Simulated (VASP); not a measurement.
# LiRh (P-6m2) in VASP: a series of runs, part 2 of 3

VASP 6.6.1. The steps go on from the part before.

### 3 Relaxation of shape and atoms at fixed volume, PBEsol (volume scaled by 0.94)

Input file INCAR:

```
SYSTEM = LiRh
  ALGO = Fast
  EDIFF = 1E-6
  EDIFFG = -0.01
  ENCUT = 600
  GGA = PS
  IBRION = 2
  ISIF = 4
  ISMEAR = 0
  LASPH = .True.
  LCHARG = .False.
  LREAL = .False.
  LWAVE = .False.
  NELM = 100
  NSW = 50
  PREC = Accurate
  SIGMA = 0.1
```

Input file KPOINTS:

```
k-points
0
Gamma
  18 18 10
  0 0 0
```

Input file POSCAR:

```
LiRh
1.0
    2.5806227783      0.0000000000      0.0000000000
   -1.2903113891      2.2348848836      0.0000000000
    0.0000000000      0.0000000000      4.2096039468
Li Rh
1 1
Direct
    0.0000000000      0.0000000000      0.5000000000
    0.6666666667      0.3333333333      0.0000000000
```

Potentials or basis: VASP PAW PBE potentials, release 64 (Li_sv, Rh_pv).

On the command line:

```console
cat potpaw_PBE.64/Li_sv/POTCAR potpaw_PBE.64/Rh_pv/POTCAR > POTCAR
mpirun -np 1 vasp_std > vasp.out
```

OUTCAR:

```text
SYSTEM = LiRh
   EDIFF = 1E-6
   EDIFFG = -0.01
   ENCUT = 600
   GGA = PS
   IBRION = 2
   ISIF = 4
   ISMEAR = 0
   LASPH = .True.
   LREAL = .False.
   NELM = 100
   NSW = 50
   PREC = Accurate

 ion  position               nearest neighbor table
   1  0.000  0.000  0.500-   2 2.58   2 2.58   2 2.58   2 2.58   2 2.58   2 2.58
   2  0.667  0.333  0.000-   1 2.58   1 2.58   1 2.58   1 2.58   1 2.58   1 2.58

  LATTYP: Found a hexagonal cell.
 ALAT       =     2.5806227783
 C/A-ratio  =     1.6312356778

  Lattice vectors:

 A1 = (   2.5806227783,   0.0000000000,   0.0000000000)
 A2 = (  -1.2903113891,   2.2348848836,   0.0000000000)
 A3 = (   0.0000000000,   0.0000000000,   4.2096039468)

Analysis of symmetry for initial positions (statically):
=====================================================================
 Subroutine PRICEL returns:
 Original cell was already a primitive cell.

 Routine SETGRP: Setting up the symmetry group for a
 hexagonal supercell.

 Subroutine GETGRP returns: Found 12 space group operations
 (whereof 12 operations were pure point group operations)
[... 217 lines left out ...]
 fundamental gap:      0.0064092783
 Fermi energy:         7.4073167381

 k-point     1 :       0.0000    0.0000    0.0000
  band No.  band energies     occupation
      1     -38.3667      2.00000
      2     -38.2761      2.00000
      3     -38.2761      2.00000
      4     -37.0038      2.00000
      5       1.1106      2.00000
      6       3.5000      2.00000
      7       5.1032      2.00000
      8       5.1032      2.00000
      9       7.7498      0.00000
     10       7.7498      0.00000
     11       8.2239      0.00000
     12      15.8867      0.00000
     13      25.1899      0.00000
[... 354 lines left out ...]
  band No.  band energies     occupation
      1     -39.0494      2.00000
      2     -38.5276      2.00000
      3     -38.2448      2.00000
      4     -36.9180      2.00000
      5       2.5288      2.00000
      6       3.6604      2.00000
      7       5.2038      2.00000
      8       6.5578      2.00000
      9       7.1912      1.99776
     10      10.1734      0.00000
     11      13.3534      0.00000
     12      16.1835      0.00000
     13      17.3728      0.00000

 [... further k-points ...]
[... 5 lines left out ...]
  --------------------------------------------------------------------------------------
  -------------------------------------------------------------------------------------
  Total        1.2025071      1.2025071      1.1939221      0.0000000     -0.0000000      0.0000000
  in kB       79.3555505     79.3555505     78.7890147      0.0000000     -0.0000000      0.0000000
  external PRESSURE =      79.1667052 kB  Pullay stress =       0.0000000 kB

 VOLUME and BASIS-vectors are now :
 -----------------------------------------------------------------------------
  energy-cutoff  :      600.00
  volume of cell :       24.28
      direct lattice vectors                 reciprocal lattice vectors
     2.588904899  0.000000000  0.000000000     0.386263706  0.223009454  0.000000000
    -1.294452450  2.242057411 -0.000000000    -0.000000000  0.446018909  0.000000000
     0.000000000 -0.000000000  4.182713286    -0.000000000  0.000000000  0.239079261

 POSITION                                       TOTAL-FORCE (eV/Angst)
 -----------------------------------------------------------------------------------
      1.29445      2.24206      2.09136         0.000000      0.000000      0.000000
      1.29445      0.74735     -0.00000        -0.000000     -0.000000      0.000000
 -----------------------------------------------------------------------------------
    total drift:                               -0.000000      0.000000      0.000000

  FREE ENERGIE OF THE ION-ELECTRON SYSTEM (eV)
  ---------------------------------------------------
  free  energy   TOTEN  =       -10.3426354220 eV

  energy  without entropy=      -10.3369597210  energy(sigma->0) =      -10.33979757

 reached required accuracy - stopping structural energy minimisation
```

CONTCAR:

```text
LiRh
   1.00000000000000
     2.5889048991562613    0.0000000000019826    0.0000000000000000
    -1.2944524495262530    2.2420574106582771   -0.0000000000000000
     0.0000000000000000   -0.0000000000000000    4.1827132861736933
  Li              Rh
     1     1
Direct
     1.0000000000000000    1.0000000000000000    0.5000000000000000
     0.6666666667000030    0.3333333332999970    0.0000000000000000

  0.00000000E+00  0.00000000E+00  0.00000000E+00
  0.00000000E+00  0.00000000E+00  0.00000000E+00
```

It took 4.4 min on 1 thread of Intel Xeon 8259CL, shared host; peak memory 0.22 GiB.

Results:

| Property | Result |
| --- | --- |
| Free energy | -10.3426 eV |
| Energy gained by relaxing | 0.6 meV/atom |
| Ionic steps | 2 |
| Pressure after relaxing | 7.9 GPa |
| Band gap on the k mesh | zero (band 9 reaches 9.17 eV, above the bottom of band 10 at 7.12 eV) |

The path:
```csv
step,energy change (eV),largest force (eV/Å),pressure (GPa),volume (Å³)
1,0.0000,0.0000,8.52,24.28
2,-0.0013,0.0000,7.92,24.28
```

Final structure:
```
Li Rh
1.0
     2.58890    0.00000    0.00000
    -1.29445    2.24206    0.00000
     0.00000    0.00000    4.18271
Li Rh
1 1
Direct
  0.00000 0.00000 0.50000
  0.66667 0.33333 0.00000
```

Levels at points of the mesh, in eV from the Fermi level:
```
           k point  band 5  band 6  band 7  band 8  band 9  band 10  band 11  band 12  band 13
(0.00, 0.00, 0.00)   -6.30   -3.91   -2.30   -2.30    0.34     0.34     0.82     8.48    17.78
(0.50, 0.00, 0.00)   -5.34   -3.95   -2.21   -0.45    1.61     1.76     5.36     8.49    10.90
(0.00, 0.00, 0.50)   -6.08   -2.60   -2.29   -2.29   -2.01     0.30     0.30    12.81    16.03
(0.50, 0.00, 0.50)   -5.32   -4.13   -0.73   -0.56    1.76     1.83     2.50     9.09     9.25
```

Caveat: the cell differs from its parent crystal (volume scaled by 0.94); the cutoff is under 1.25 times the usual one of these potentials, so pressure, stress and relaxed cells hold a basis-set (Pulay) error; the PAW data sets were made with another functional, which shifts forces and pressure a little.

### 4 Relaxation of shape and atoms at fixed volume, PBEsol (volume scaled by 0.97)

Input file INCAR:

```
SYSTEM = LiRh
PREC = Accurate ; ENCUT = 600
EDIFF = 1E-6 ; ISMEAR = 0
SIGMA = 0.1 ; LREAL = .FALSE.
LASPH = .TRUE. ; NELM = 100
ALGO = Normal ; ISIF = 4
LWAVE = .FALSE. ; LCHARG = .FALSE.
GGA = PS ; IBRION = 2
NSW = 50 ; EDIFFG = -0.01
```

Input file KPOINTS:

```
Automatic mesh
0
G
  18 18 10
  0 0 0
```

Input file POSCAR:

```
LiRh
1.0
    2.5991342314      0.0000000000      0.0000000000
   -1.2995671157      2.2509162722      0.0000000000
    0.0000000000      0.0000000000      4.2822966893
Li Rh
1 1
Direct
    0.0000000000      0.0000000000      0.5000000000
    0.6666666667      0.3333333333      0.0000000000
```

On the command line:

```console
cat potpaw_PBE.64/Li_sv/POTCAR potpaw_PBE.64/Rh_pv/POTCAR > POTCAR
mpirun -np 1 vasp_std > vasp.out
```

It took 3.1 min on 1 thread of Intel Xeon 8259CL, shared host; peak memory 0.23 GiB.

The run converged. Its results:

```
Free energy               : -10.3716 eV
Energy gained by relaxing : 0.6 meV/atom
Ionic steps               : 2
Pressure after relaxing   : 3.6 GPa
Band gap on the k mesh    : zero (band 9 reaches 8.77 eV, above the bottom of band 10 at 6.80 eV)
```

Stress tensor (GPa, compression positive):
```
3.64 0.00 0.00
0.00 3.64 0.00
0.00 0.00 3.56
```

Step by step:
```
step  energy change (eV)  largest force (eV/Å)  pressure (GPa)  volume (Å³)
   1              0.0000                0.0000            4.10        25.05
   2             -0.0011                0.0000            3.61        25.05
```

Final structure:
```xyz
2
Lattice="2.6068 0.0000 0.0000 -1.3034 2.2576 0.0000 0.0000 0.0000 4.2571" Properties=species:S:1:pos:R:3 pbc="T T T"
Li    0.0000    0.0000    2.1286
Rh    1.3034    0.7525    0.0000
```

Levels at points of the mesh, in eV from the Fermi level:
```tsv
k point	band 5	band 6	band 7	band 8	band 9	band 10	band 11	band 12	band 13
(0.00, 0.00, 0.00)	-6.19	-3.81	-2.24	-2.24	0.33	0.33	0.72	8.04	17.73
(0.50, 0.00, 0.00)	-5.19	-3.82	-2.11	-0.44	1.59	1.70	5.18	8.28	10.62
(0.00, 0.00, 0.50)	-5.96	-2.58	-2.23	-2.23	-2.04	0.29	0.29	12.43	15.46
(0.50, 0.00, 0.50)	-5.17	-3.99	-0.74	-0.53	1.70	1.82	2.46	8.82	8.97
```

Caveat: the cell differs from its parent crystal (volume scaled by 0.97); the cutoff is under 1.25 times the usual one of these potentials, so pressure, stress and relaxed cells hold a basis-set (Pulay) error; the PAW data sets were made with another functional, which shifts forces and pressure a little.

### 5 Relaxation of shape and atoms at fixed volume, PBEsol (volume scaled by 1.03)

Input file INCAR:

```
  ALGO = Normal
  EDIFF = 1E-7
  EDIFFG = -0.01
  ENCUT = 600
  GGA = PS
  IBRION = 2
  ISIF = 4
  ISMEAR = 0
  LASPH = T
  LCHARG = F
  LREAL = F
  LWAVE = F
  NELM = 60
  NSW = 50
  PREC = Accurate
  SIGMA = 0.1
```

Input file KPOINTS:

```
k-points
0
Gamma
  18 18 10
```

Input file POSCAR:

```
LiRh
1.0
    2.6516561442      0.0000000000      0.0000000000
   -1.3258280721      2.2964015830      0.0000000000
    0.0000000000      0.0000000000      4.3688310479
Li Rh
1 1
Direct
    0.0000000000      0.0000000000      0.5000000000
    0.6666666667      0.3333333333      0.0000000000
```

Potentials or basis: VASP PAW PBE potentials, release 64 (Li_sv, Rh_pv).

On the command line:

```console
cat potpaw_PBE.64/Li_sv/POTCAR potpaw_PBE.64/Rh_pv/POTCAR > POTCAR
mpirun -np 1 vasp_std > vasp.out
```

OUTCAR:

```text
EDIFF = 1E-7
   EDIFFG = -0.01
   ENCUT = 600
   GGA = PS
   IBRION = 2
   ISIF = 4
   ISMEAR = 0
   LASPH = T
   LREAL = F
   NELM = 60
   NSW = 50
   PREC = Accurate

 ion  position               nearest neighbor table
   1  0.000  0.000  0.500-   2 2.67   2 2.67   2 2.67   2 2.67   2 2.67   2 2.67
   2  0.667  0.333  0.000-   1 2.67   1 2.67   1 2.67   1 2.67   1 2.67   1 2.67

  LATTYP: Found a hexagonal cell.
 ALAT       =     2.6516561442
 C/A-ratio  =     1.6475858144

  Lattice vectors:

 A1 = (   2.6516561442,   0.0000000000,   0.0000000000)
 A2 = (  -1.3258280721,   2.2964015830,   0.0000000000)
 A3 = (   0.0000000000,   0.0000000000,   4.3688310479)

Analysis of symmetry for initial positions (statically):
=====================================================================
 Subroutine PRICEL returns:
 Original cell was already a primitive cell.

 Routine SETGRP: Setting up the symmetry group for a
 hexagonal supercell.

 Subroutine GETGRP returns: Found 12 space group operations
 (whereof 12 operations were pure point group operations)
 out of a pool of 24 trial point group operations.

The static configuration has the point symmetry D_3h.

Analysis of symmetry for dynamics (positions and initial velocities):
=====================================================================
 Subroutine PRICEL returns:
 Original cell was already a primitive cell.

 Routine SETGRP: Setting up the symmetry group for a
 hexagonal supercell.
[... 226 lines left out ...]

 number of electron      17.9999999 magnetization

 Free energy of the ion-electron system (eV)
  ---------------------------------------------------
  ext. energy  EPLUGINS =         0.00000000
  ---------------------------------------------------
  free energy    TOTEN  =       -10.37416338 eV

  energy without entropy =      -10.36789707  energy(sigma->0) =      -10.37103022

 E-fermi :   6.4535     XC(G=0): -11.3583

 val. band max:        6.4495590986   @ k =   0.1111   0.1111   0.1000
 cond. band min:       6.4538837917   @ k =   0.1111   0.1111   0.0000
 fundamental gap:      0.0043246931
 Fermi energy:         6.4535053548

 k-point     1 :       0.0000    0.0000    0.0000
  band No.  band energies     occupation
      1     -39.2154      2.00000
      2     -39.2023      2.00000
      3     -39.2023      2.00000
      4     -38.1614      2.00000
      5       0.4636      2.00000
      6       2.8236      2.00000
      7       4.3461      2.00000
      8       4.3461      2.00000
      9       6.7532      0.00002
     10       6.7532      0.00002
     11       7.0308      0.00000
     12      13.7285      0.00000
     13      24.0896      0.00000
[... 354 lines left out ...]
  band No.  band energies     occupation
      1     -39.8283      2.00000
      2     -39.4068      2.00000
      3     -39.1190      2.00000
      4     -38.0944      2.00000
      5       1.9814      2.00000
      6       3.0530      2.00000
      7       4.5199      2.00000
      8       5.6870      2.00000
      9       6.2488      1.99621
     10       9.0077      0.00000
     11      11.9246      0.00000
     12      14.5701      0.00000
     13      15.8408      0.00000

 [... further k-points ...]
[... 5 lines left out ...]
  --------------------------------------------------------------------------------------
  -------------------------------------------------------------------------------------
  Total       -0.5502593     -0.5502593     -0.5383337      0.0000000      0.0000000      0.0000000
  in kB      -33.1396343    -33.1396343    -32.4214048      0.0000000      0.0000000      0.0000000
  external PRESSURE =     -32.9002245 kB  Pullay stress =       0.0000000 kB
[... 17 lines left out ...]
  FREE ENERGIE OF THE ION-ELECTRON SYSTEM (eV)
  ---------------------------------------------------
  free  energy   TOTEN  =       -10.3741633757 eV

  energy  without entropy=      -10.3678970700  energy(sigma->0) =      -10.37103022

 reached required accuracy - stopping structural energy minimisation
```

OSZICAR:

```text
N       E                     dE             d eps       ncg     rms          rms(c)
DAV:   1     0.148239018660E+03    0.14824E+03   -0.12143E+04  5788   0.170E+03
DAV:   2    -0.573280346275E+01   -0.15397E+03   -0.14941E+03  6122   0.415E+02
DAV:   3    -0.110011057901E+02   -0.52683E+01   -0.51723E+01 10270   0.657E+01
DAV:   4    -0.112114841496E+02   -0.21038E+00   -0.21025E+00  6649   0.976E+00
[... 21 lines left out ...]
DAV:   1    -0.103743575981E+02   -0.21211E-03   -0.56349E-03  6197   0.780E-01    0.701E-02
DAV:   2    -0.103742078780E+02    0.14972E-03   -0.26016E-04  6297   0.165E-01    0.411E-02
DAV:   3    -0.103741706603E+02    0.37218E-04   -0.60215E-05  6862   0.838E-02    0.149E-02
DAV:   4    -0.103741633947E+02    0.72656E-05   -0.19185E-05  6638   0.364E-02    0.433E-03
DAV:   5    -0.103741633757E+02    0.19037E-07   -0.76485E-07  6782   0.819E-03
   3 F= -.10374163E+02 E0= -.10371030E+02  d E =-.123251E-02
```

It took 4.3 min on 1 thread of Intel Xeon 8259CL, shared host; peak memory 0.23 GiB.

Results:

* Free energy: -10.3742 eV
* Energy gained by relaxing: 0.6 meV/atom
* Ionic steps: 3
* Pressure after relaxing: -3.3 GPa
* Band gap on the k mesh: zero (band 9 reaches 8.02 eV, above the bottom of band 10 at 6.21 eV)

The path:
```tsv
step	energy change (eV)	largest force (eV/Å)	pressure (GPa)	volume (Å³)
1	0.0000	0.0000	-3.72	26.60
2	-0.0012	0.0000	-3.33	26.60
3	-0.0012	0.0000	-3.29	26.60
```

Final structure:
```
Li Rh
1.0
     2.64314    0.00000    0.00000
    -1.32157    2.28903    0.00000
     0.00000    0.00000    4.39703
Li Rh
1 1
Direct
  0.00000 0.00000 0.50000
  0.66667 0.33333 0.00000
```

Caveat: the cell differs from its parent crystal (volume scaled by 1.03); the cutoff is under 1.25 times the usual one of these potentials, so pressure, stress and relaxed cells hold a basis-set (Pulay) error; the PAW data sets were made with another functional, which shifts forces and pressure a little.

(Continued in part 3 of 3.)
